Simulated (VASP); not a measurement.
# LaAs2Rh2 (P4/nmm) in VASP: notebook, part 2 of 2

VASP 6.6.1. Earlier steps stand in the parts before.

### Step 3. Single point, PBEsol

This run uses another cell than the first one, of 19.95 Å³/atom.

INCAR reads:

```
SYSTEM = LaAs2Rh2
  PREC = Accurate
  ENCUT = 520
  EDIFF = 1E-6
  ISMEAR = 1
  SIGMA = 0.05
  LREAL = .False.
  LASPH = .True.
  NELM = 80
  ALGO = Normal
  ISIF = 2
  LWAVE = .False.
  LCHARG = .False.
  GGA = PS
  NBANDS = 62
```

KPOINTS reads:

```
Automatic mesh
0
Gamma
  6 6 3
  0 0 0
```

POSCAR reads:

```
LaAs2Rh2
1.0
    4.4459456677      0.0000000000      0.0000000000
    0.0000000000      4.4459456677      0.0000000000
    0.0000000000      0.0000000000     10.0940326489
La As Rh
2 4 4
Direct
    0.0000000000      0.5000000000      0.2542700000
    0.5000000000      0.0000000000      0.7457300000
    0.0000000000      0.0000000000      0.5000000000
    0.5000000000      0.5000000000      0.5000000000
    0.0000000000      0.5000000000      0.8656580000
    0.5000000000      0.0000000000      0.1343420000
    0.0000000000      0.0000000000      0.0000000000
    0.5000000000      0.5000000000      0.0000000000
    0.0000000000      0.5000000000      0.6160610000
    0.5000000000      0.0000000000      0.3839390000
```

Potentials or basis: VASP PAW PBE potentials, release 64 (La, As, Rh_pv).

On the command line:

```
cat potpaw_PBE.64/La/POTCAR potpaw_PBE.64/As/POTCAR potpaw_PBE.64/Rh_pv/POTCAR > POTCAR
mpirun -np 1 vasp_std > vasp.out
```

Wall time 11 min (1 thread of Intel Xeon 8259CL, shared host); peak memory 0.45 GiB.

Results (log left out):

| Property | Result |
| --- | --- |
| Free energy | -72.9590 eV |
| Pressure | -11.4 GPa |
| Largest force | 0.028 eV/Å |
| Band gap on the k mesh | zero (bands 51 and 52 overlap by 1.68 eV) |

Forces on the atoms (eV/Å):
```
La   0.000  0.000  0.028
La   0.000  0.000 -0.028
As   0.000  0.000  0.000
As   0.000  0.000  0.000
As   0.000  0.000 -0.004
As   0.000  0.000  0.004
Rh   0.000  0.000  0.000
Rh   0.000  0.000  0.000
Rh   0.000  0.000  0.002
Rh   0.000  0.000 -0.002
```

Stress tensor (GPa, compression positive):
```
-11.81   0.00   0.00
  0.00 -11.81   0.00
  0.00   0.00 -10.58
```

Levels at points of the mesh, in eV from the Fermi level:
| k point | band 47 | band 48 | band 49 | band 50 | band 51 | band 52 | band 53 | band 54 | band 55 | band 56 |
| --- | --- | --- | --- | --- | --- | --- | --- | --- | --- | --- |
| (0.00, 0.00, 0.00) | -0.59 | -0.59 | -0.39 | -0.32 | 0.54 | 0.87 | 0.87 | 1.33 | 1.50 | 1.76 |
| (0.50, 0.00, 0.00) | -1.01 | -1.01 | -0.50 | -0.50 | 0.04 | 0.04 | 1.19 | 1.19 | 1.20 | 1.20 |
| (0.50, 0.50, 0.00) | -1.51 | -1.51 | -1.34 | -1.34 | -1.05 | -1.05 | 0.04 | 0.04 | 2.12 | 2.12 |

Caveat: the cell stands under tension; the PAW data sets were made with another functional, which shifts forces and pressure a little; spin-orbit coupling is left out, which moves the levels of the heavy elements.

### Step 4. Single point, PBEsol

This run uses another cell than the first one, of 17.71 Å³/atom.

INCAR reads:

```
SYSTEM = LaAs2Rh2
PREC = Accurate
ENCUT = 520
EDIFF = 1E-6
ISMEAR = 1
SIGMA = 0.05
LREAL = .FALSE.
LASPH = .TRUE.
NELM = 100
ALGO = Normal
ISIF = 2
LWAVE = .FALSE.
LCHARG = .FALSE.
GGA = PS
NBANDS = 62
```

KPOINTS reads:

```
Automatic mesh
0
G
  6 6 3
  0 0 0
```

POSCAR: that of step 3 with these lines changed.

```diff
@@ -2,5 +2,5 @@
 1.0
-    4.4459456677      0.0000000000      0.0000000000
-    0.0000000000      4.4459456677      0.0000000000
-    0.0000000000      0.0000000000     10.0940326489
+    4.2731102051      0.0000000000      0.0000000000
+    0.0000000000      4.2731102051      0.0000000000
+    0.0000000000      0.0000000000      9.7016286626
 La As Rh
```

On the command line:

```
cat potpaw_PBE.64/La/POTCAR potpaw_PBE.64/As/POTCAR potpaw_PBE.64/Rh_pv/POTCAR > POTCAR
mpirun -np 1 vasp_std > vasp.out
```

Wall time 3.8 min (1 thread of Intel Xeon Platinum 8488C (Sapphire Rapids), shared host); peak memory 0.37 GiB.

The run converged. Its results:

* Free energy: -73.6112 eV
* Pressure: 3.9 GPa
* Largest force: 0.330 eV/Å
* Band gap on the k mesh: zero (bands 51 and 52 overlap by 1.82 eV)

Forces in eV/Å, atoms in the order of the input:
```
La   0.000  0.000  0.000
La   0.000  0.000  0.000
As   0.000  0.000  0.000
As   0.000  0.000  0.000
As   0.000  0.000 -0.330
As   0.000  0.000  0.330
Rh   0.000  0.000  0.000
Rh   0.000  0.000  0.000
Rh   0.000  0.000  0.250
Rh   0.000  0.000 -0.250
```

Stress tensor (GPa, compression positive):
```
3.32 0.00 0.00
0.00 3.32 0.00
0.00 0.00 4.94
```

Levels at points of the mesh, in eV from the Fermi level:
```csv
k point,band 47,band 48,band 49,band 50,band 51,band 52,band 53,band 54,band 55,band 56
"(0.00, 0.00, 0.00)",-0.71,-0.71,-0.36,-0.21,0.44,0.96,0.96,1.42,1.95,2.08
"(0.50, 0.00, 0.00)",-1.15,-1.15,-0.64,-0.64,0.00,0.00,1.36,1.36,1.55,1.55
"(0.50, 0.50, 0.00)",-1.79,-1.79,-1.61,-1.61,-1.17,-1.17,0.08,0.08,2.52,2.52
```

Caveat: the cell stands under pressure; the PAW data sets were made with another functional, which shifts forces and pressure a little; spin-orbit coupling is left out, which moves the levels of the heavy elements.

### Step 5. Single point, PBEsol

This run uses another cell than the first one, of 18.27 Å³/atom.

INCAR reads:

```
SYSTEM = LaAs2Rh2
  PREC = Accurate
  ENCUT = 520
  EDIFF = 1E-6
  ISMEAR = 1
  SIGMA = 0.05
  LREAL = .FALSE.
  LASPH = .TRUE.
  NELM = 100
  ALGO = Normal
  ISIF = 2
  LWAVE = .FALSE.
  LCHARG = .FALSE.
  GGA = PS
  NBANDS = 62
```

KPOINTS reads:

```
regular mesh
0
G
  6 6 3
  0 0 0
```

POSCAR: that of step 4 with these lines changed.

```diff
@@ -2,5 +2,5 @@
 1.0
-    4.2731102051      0.0000000000      0.0000000000
-    0.0000000000      4.2731102051      0.0000000000
-    0.0000000000      0.0000000000      9.7016286626
+    4.3176249733      0.0000000000      0.0000000000
+    0.0000000000      4.3176249733      0.0000000000
+    0.0000000000      0.0000000000      9.8026945680
 La As Rh
```

On the command line:

```
cat potpaw_PBE.64/La/POTCAR potpaw_PBE.64/As/POTCAR potpaw_PBE.64/Rh_pv/POTCAR > POTCAR
mpirun -np 1 vasp_std > vasp.out
```

Run time: 3.6 min. Hardware: 1 thread of Intel Xeon Platinum 8488C (Sapphire Rapids), shared host; peak memory 0.4 GiB.

It converged, with:

```
Free energy            : -73.6586 eV
Pressure               : -1.1 GPa
Largest force          : 0.230 eV/Å
Band gap on the k mesh : zero (bands 51 and 52 overlap by 1.78 eV)
```

Forces on the atoms (eV/Å):
```
La   0.000  0.000  0.001
La   0.000  0.000 -0.001
As   0.000  0.000  0.000
As   0.000  0.000  0.000
As   0.000  0.000 -0.230
As   0.000  0.000  0.230
Rh   0.000  0.000  0.000
Rh   0.000  0.000  0.000
Rh   0.000  0.000  0.140
Rh   0.000  0.000 -0.140
```

Stress tensor (GPa, compression positive):
```
-1.61  0.00  0.00
 0.00 -1.61  0.00
 0.00  0.00 -0.08
```

Levels at points of the mesh, in eV from the Fermi level:
```
           k point  band 47  band 48  band 49  band 50  band 51  band 52  band 53  band 54  band 55  band 56
(0.00, 0.00, 0.00)    -0.69    -0.69    -0.35    -0.28     0.47     0.94     0.94     1.39     1.89     1.96
(0.50, 0.00, 0.00)    -1.12    -1.12    -0.60    -0.60     0.01     0.01     1.31     1.31     1.44     1.44
(0.50, 0.50, 0.00)    -1.72    -1.72    -1.54    -1.54    -1.15    -1.15     0.06     0.06     2.42     2.42
```

Caveat: the PAW data sets were made with another functional, which shifts forces and pressure a little; spin-orbit coupling is left out, which moves the levels of the heavy elements.

### Step 6. Single point, PBEsol

This run uses another cell than the first one, of 18.83 Å³/atom.

INCAR reads:

```
SYSTEM = LaAs2Rh2
  PREC = Accurate
  ENCUT = 520
  EDIFF = 1E-6
  ISMEAR = 1
  SIGMA = 0.05
  LREAL = .False.
  LASPH = .True.
  NELM = 100
  ALGO = Normal
  ISIF = 2
  LWAVE = .False.
  LCHARG = .False.
  GGA = PS
  NBANDS = 62
```

KPOINTS reads:

```
regular mesh
0
Gamma
  6 6 3
  0 0 0
```

POSCAR: that of step 5 with these lines changed.

```diff
@@ -2,5 +2,5 @@
 1.0
-    4.3176249733      0.0000000000      0.0000000000
-    0.0000000000      4.3176249733      0.0000000000
-    0.0000000000      0.0000000000      9.8026945680
+    4.3612402988      0.0000000000      0.0000000000
+    0.0000000000      4.3612402988      0.0000000000
+    0.0000000000      0.0000000000      9.9017183870
 La As Rh
```

Potentials or basis: VASP PAW PBE potentials, release 64 (La, As, Rh_pv).

On the command line:

```
cat potpaw_PBE.64/La/POTCAR potpaw_PBE.64/As/POTCAR potpaw_PBE.64/Rh_pv/POTCAR > POTCAR
mpirun -np 1 vasp_std > vasp.out
```

Run time: 3.9 min. Hardware: 1 thread of Intel Xeon Platinum 8488C (Sapphire Rapids), shared host; peak memory 0.4 GiB.

The run converged. Its results:

| Item | Value |
| --- | --- |
| Free energy | -73.5483 eV |
| Pressure | -5.2 GPa |
| Largest force | 0.141 eV/Å |
| Band gap on the k mesh | zero (bands 51 and 52 overlap by 1.74 eV) |

Forces in eV/Å, atoms in the order of the input:
```
La   0.000  0.000  0.002
La   0.000  0.000 -0.002
As   0.000  0.000  0.000
As   0.000  0.000  0.000
As   0.000  0.000 -0.141
As   0.000  0.000  0.141
Rh   0.000  0.000  0.000
Rh   0.000  0.000  0.000
Rh   0.000  0.000  0.052
Rh   0.000  0.000 -0.052
```

Stress tensor (GPa, compression positive):
```
-5.68  0.00  0.00
 0.00 -5.68  0.00
 0.00  0.00 -4.25
```

Levels at points of the mesh, in eV from the Fermi level:
| k point | band 48 | band 49 | band 50 | band 51 | band 52 | band 53 | band 54 | band 55 |
| --- | --- | --- | --- | --- | --- | --- | --- | --- |
| (0.00, 0.00, 0.00) | -0.66 | -0.34 | -0.33 | 0.49 | 0.91 | 0.91 | 1.37 | 1.80 |
| (0.50, 0.00, 0.00) | -1.08 | -0.57 | -0.57 | 0.02 | 0.02 | 1.26 | 1.26 | 1.35 |
| (0.50, 0.50, 0.00) | -1.64 | -1.48 | -1.48 | -1.12 | -1.12 | 0.05 | 0.05 | 2.31 |

Caveat: the cell stands under tension; the PAW data sets were made with another functional, which shifts forces and pressure a little; spin-orbit coupling is left out, which moves the levels of the heavy elements.

### Step 7. The runs side by side

```tsv
cell	gap on the mesh (eV)	pressure (GPa)	largest force (eV/Å)
a = 4.404, b = 4.404, c = 9.999 Å, 10 atoms	none	-8.6	0.07
a = 4.446, b = 4.446, c = 10.094 Å, 10 atoms	none	-11.4	0.03
a = 4.273, b = 4.273, c = 9.702 Å, 10 atoms	none	3.9	0.33
a = 4.318, b = 4.318, c = 9.803 Å, 10 atoms	none	-1.1	0.23
a = 4.361, b = 4.361, c = 9.902 Å, 10 atoms	none	-5.2	0.14
```

Alike in all rows: task single point; level PBEsol; potentials or basis VASP PAW PBE potentials, release 64 (La, As, Rh_pv); no spin polarisation; k mesh 6 × 6 × 3; cutoff (eV) 520; smearing methfessel-paxton 0.05 eV.

Caveats: the PAW data sets were made with another functional, which shifts forces and pressure a little; spin-orbit coupling is left out, which moves the levels of the heavy elements; the cell stands under tension (at least some runs); the cell stands under pressure (at least some runs).

Total energies depend on the potentials used, so only differences within one code and one set of settings carry meaning.
